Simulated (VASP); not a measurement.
# IrPt (R-3m) in VASP: further runs, part 2 of 2

VASP 6.6.1. Earlier steps stand in the parts before.

**3. Single point, PBEsol (strain -0.1125 x Voigt [0, 0, 1, 0, 0, 0])**

File INCAR:

```
ALGO = Normal
EDIFF = 1E-6
ENCUT = 520
GGA = PS
ISIF = 2
ISMEAR = 0
LASPH = True
LCHARG = False
LREAL = False
LWAVE = False
NBANDS = 16
NELM = 80
PREC = Accurate
SIGMA = 0.15
```

File KPOINTS:

```
k-points
0
Gamma
  12 12 12
```

File POSCAR:

```
IrPt
1.0
    1.3924249017      0.8039168918      3.9934810189
   -1.3924249017      0.8039168918      3.9934810189
    0.0000000000     -1.6078337837      3.9934810189
Ir Pt
1 1
Direct
    0.0000000000      0.0000000000      0.0000000000
    0.5000000000      0.5000000000      0.5000000000
```

Potentials or basis: VASP PAW PBE potentials, release 64 (Ir, Pt).

Started as:

```
cat potpaw_PBE.64/Ir/POTCAR potpaw_PBE.64/Pt/POTCAR > POTCAR
mpirun -np 1 vasp_std > vasp.out
```

OUTCAR:

```text
EDIFF = 1E-6
   ENCUT = 520
   GGA = PS
   ISIF = 2
   ISMEAR = 0
   LASPH = True
   LREAL = False
   NELM = 80
   PREC = Accurate

 ion  position               nearest neighbor table
   1  0.000  0.000  0.000-   2 2.56   2 2.56   2 2.56   2 2.56   2 2.56   2 2.56
   2  0.500  0.500  0.500-   1 2.56   1 2.56   1 2.56   1 2.56   1 2.56   1 2.56

  LATTYP: Found a trigonal (rhomboedric) cell.
 ALAT       =     4.3049994337
 COS(alpha) =     0.7907683590

  Lattice vectors:

[... 643 lines left out ...]
------------------------ aborting loop because EDIFF is reached ----------------------------------------

  FORCE on cell =-STRESS in cart. coord.  units (eV):
  Direction    XX          YY          ZZ          XY          YZ          ZX
  --------------------------------------------------------------------------------------
  -------------------------------------------------------------------------------------
  Total        3.5355547      3.5355547     13.8506636      0.0000000     -0.0000000      0.0000000
  in kB      211.1943670    211.1943670    827.3615855      0.0000000     -0.0000000      0.0000000
  external PRESSURE =     416.5834398 kB  Pullay stress =       0.0000000 kB

 VOLUME and BASIS-vectors are now :
 -----------------------------------------------------------------------------
  energy-cutoff  :      520.00
  volume of cell :       26.82
      direct lattice vectors                 reciprocal lattice vectors
     1.392424902  0.803916892  3.993481019     0.359085793  0.207318279  0.083469367
    -1.392424902  0.803916892  3.993481019    -0.359085793  0.207318279  0.083469367
     0.000000000 -1.607833784  3.993481019     0.000000000 -0.414636558  0.083469367

 POSITION                                       TOTAL-FORCE (eV/Angst)
 -----------------------------------------------------------------------------------
      0.00000      0.00000      0.00000         0.000000     -0.000000      0.000000
      0.00000     -0.00000      5.99022        -0.000000      0.000000      0.000000
 -----------------------------------------------------------------------------------
    total drift:                               -0.000000     -0.000000     -0.000000

  FREE ENERGIE OF THE ION-ELECTRON SYSTEM (eV)
  ---------------------------------------------------
  free  energy   TOTEN  =       -15.9969834084 eV

  energy  without entropy=      -15.9715320453  energy(sigma->0) =      -15.98425773
```

stdout:

```text
POSCAR found type information on POSCAR IrPt
 POSCAR found :  2 types and       2 ions
 scaLAPACK will be used
 -----------------------------------------------------------------------------
|                                                                             |
|                                                                             |
|     You enforced a specific xc type in the INCAR file but a different       |
|     I HOPE YOU KNOW WHAT YOU ARE DOING!                                     |
|                                                                             |
 -----------------------------------------------------------------------------

 LDA part: xc-table for (Slater+PW92), standard interpolation
 POSCAR, INCAR and KPOINTS ok, starting setup
 FFT: planning ... GRIDC
 FFT: planning ... GRID_SOFT
 FFT: planning ... GRID
 WAVECAR not read
 entering main loop
```

Wall time 43 s (1 thread of Intel Xeon Platinum 8559C (Emerald Rapids), shared host); peak memory 0.24 GiB.

What came out:

```yaml
Free_energy: -15.9970 eV
Pressure: 41.7 GPa
Band_gap_on_the_k_mesh: zero (an odd number of electrons rules out a gap without spin polarisation)
```

Stress tensor (GPa, compression positive):
```
21.12  0.00  0.00
 0.00 21.12  0.00
 0.00  0.00 82.74
```

Caveat: the cell differs from its parent crystal (strain -0.1125 x Voigt [0, 0, 1, 0, 0, 0]); the stress differs along the axes, from 21 to 83 GPa; the PAW data sets were made with another functional, which shifts forces and pressure a little; spin-orbit coupling is left out, which moves the levels of the heavy elements.

**4. Single point, PBEsol (strain -0.0750 x Voigt [0, 0, 1, 0, 0, 0])**

Changes to INCAR since step 3:

```diff
@@ -1,2 +1,2 @@
-ALGO = Normal
+ALGO = Fast
 EDIFF = 1E-6
```

KPOINTS is that of step 3.

File POSCAR:

```
IrPt
1.0
    1.3924249017      0.8039168918      4.1622196535
   -1.3924249017      0.8039168918      4.1622196535
    0.0000000000     -1.6078337837      4.1622196535
Ir Pt
1 1
Direct
    0.0000000000      0.0000000000      0.0000000000
    0.5000000000      0.5000000000      0.5000000000
```

Started as:

```
cat potpaw_PBE.64/Ir/POTCAR potpaw_PBE.64/Pt/POTCAR > POTCAR
mpirun -np 1 vasp_std > vasp.out
```

It took 87 s on 1 thread of Intel Xeon Platinum 8559C (Emerald Rapids), shared host; peak memory 0.29 GiB.

The run converged. Its results:

```yaml
Free_energy: -16.4306 eV
Pressure: 17.9 GPa
Band_gap_on_the_k_mesh: zero (an odd number of electrons rules out a gap without spin polarisation)
```

Stress tensor (GPa, compression positive):
```
 6.17  0.00  0.00
 0.00  6.17  0.00
 0.00  0.00 41.35
```

Levels at points of the mesh, in eV from the Fermi level:
```tsv
k point	band 6	band 7	band 8	band 9	band 10	band 11	band 12	band 13	band 14	band 15
(0.00, 0.00, 0.00)	-4.45	-3.23	-1.37	-1.37	0.10	0.90	0.90	8.31	13.18	14.26
(0.50, 0.00, 0.00)	-3.74	-3.11	-2.15	-0.41	0.82	2.77	3.71	7.98	8.45	15.83
(0.50, 0.50, 0.00)	-1.12	-0.48	0.41	0.68	1.16	1.41	1.66	6.60	10.31	10.55
(0.50, 0.50, 0.50)	-3.93	-3.29	-3.29	-2.34	-2.34	-1.23	-1.23	14.21	14.29	18.05
```

Caveat: the cell differs from its parent crystal (strain -0.0750 x Voigt [0, 0, 1, 0, 0, 0]); the stress differs along the axes, from 6 to 41 GPa; the PAW data sets were made with another functional, which shifts forces and pressure a little; spin-orbit coupling is left out, which moves the levels of the heavy elements.

**5. Single point, PBEsol (strain -0.0375 x Voigt [0, 0, 1, 0, 0, 0])**

File INCAR:

```
SYSTEM = IrPt
PREC     = Accurate       ! precision mode
ENCUT    = 520            ! plane-wave cutoff, eV
EDIFF    = 1E-7           ! SCF threshold, eV
ISMEAR   = 0              ! smearing method
SIGMA    = 0.15           ! smearing width, eV
LREAL    = .FALSE.        ! projectors in reciprocal space
LASPH    = .TRUE.         ! aspherical terms in the spheres
NELM     = 60             ! most SCF steps
ALGO     = Normal         ! electronic algorithm
ISIF     = 2              ! what is computed and relaxed
LWAVE    = .FALSE.        ! write WAVECAR
LCHARG   = .FALSE.        ! write CHGCAR
GGA      = PS             ! functional
NBANDS   = 16             ! bands
```

File KPOINTS:

```
regular mesh
0
G
  12 12 12
  0 0 0
```

File POSCAR:

```
IrPt
1.0
    1.3924249017      0.8039168918      4.3309582881
   -1.3924249017      0.8039168918      4.3309582881
    0.0000000000     -1.6078337837      4.3309582881
Ir Pt
1 1
Direct
    0.0000000000      0.0000000000      0.0000000000
    0.5000000000      0.5000000000      0.5000000000
```

Started as:

```
cat potpaw_PBE.64/Ir/POTCAR potpaw_PBE.64/Pt/POTCAR > POTCAR
mpirun -np 1 vasp_std > vasp.out
```

It took 79 s on 1 thread of Intel Xeon Platinum 8559C (Emerald Rapids), shared host; peak memory 0.28 GiB.

Results (log left out):

| Property | Result |
| --- | --- |
| Free energy | -16.6069 eV |
| Pressure | 0.6 GPa |
| Band gap on the k mesh | zero (an odd number of electrons rules out a gap without spin polarisation) |

Stress tensor (GPa, compression positive):
```
-4.06  0.00  0.00
 0.00 -4.06  0.00
 0.00  0.00  9.83
```

Levels at points of the mesh, in eV from the Fermi level:
```tsv
k point	band 6	band 7	band 8	band 9	band 10	band 11	band 12	band 13	band 14	band 15
(0.00, 0.00, 0.00)	-4.01	-3.45	-1.41	-1.41	-0.26	0.67	0.67	7.25	13.59	14.40
(0.50, 0.00, 0.00)	-3.50	-2.81	-1.86	-0.24	0.96	2.82	3.68	7.60	8.08	14.99
(0.50, 0.50, 0.00)	-0.88	-0.29	0.36	0.69	1.08	1.22	1.65	6.32	9.70	10.86
(0.50, 0.50, 0.50)	-3.80	-3.08	-3.08	-2.06	-2.06	-0.97	-0.97	14.00	14.05	17.01
```

Caveat: the cell differs from its parent crystal (strain -0.0375 x Voigt [0, 0, 1, 0, 0, 0]); the stress differs along the axes, from -4 to 10 GPa; the PAW data sets were made with another functional, which shifts forces and pressure a little; spin-orbit coupling is left out, which moves the levels of the heavy elements.

**6. The runs side by side**

```csv
cell,gap on the mesh (eV),pressure (GPa)
"a = 4.149 Å, angles 39.2°, 2 atoms",none,73.4
"a = 4.305 Å, angles 37.7°, 2 atoms",none,41.7
"a = 4.462 Å, angles 36.4°, 2 atoms",none,17.9
"a = 4.620 Å, angles 35.1°, 2 atoms",none,0.6
```

Alike in all rows: task single point; level PBEsol; potentials or basis VASP PAW PBE potentials, release 64 (Ir, Pt); no spin polarisation; k mesh 12 × 12 × 12; cutoff (eV) 520; smearing gaussian 0.15 eV.

Caveats: the PAW data sets were made with another functional, which shifts forces and pressure a little; spin-orbit coupling is left out, which moves the levels of the heavy elements; the stress differs along the axes, from 42 to 135 GPa (at least some runs); the stress differs along the axes, from 21 to 83 GPa (at least some runs); the stress differs along the axes, from 6 to 41 GPa (at least some runs); the stress differs along the axes, from -4 to 10 GPa (at least some runs).

Total energies depend on the potentials used, so only differences within one code and one set of settings carry meaning.
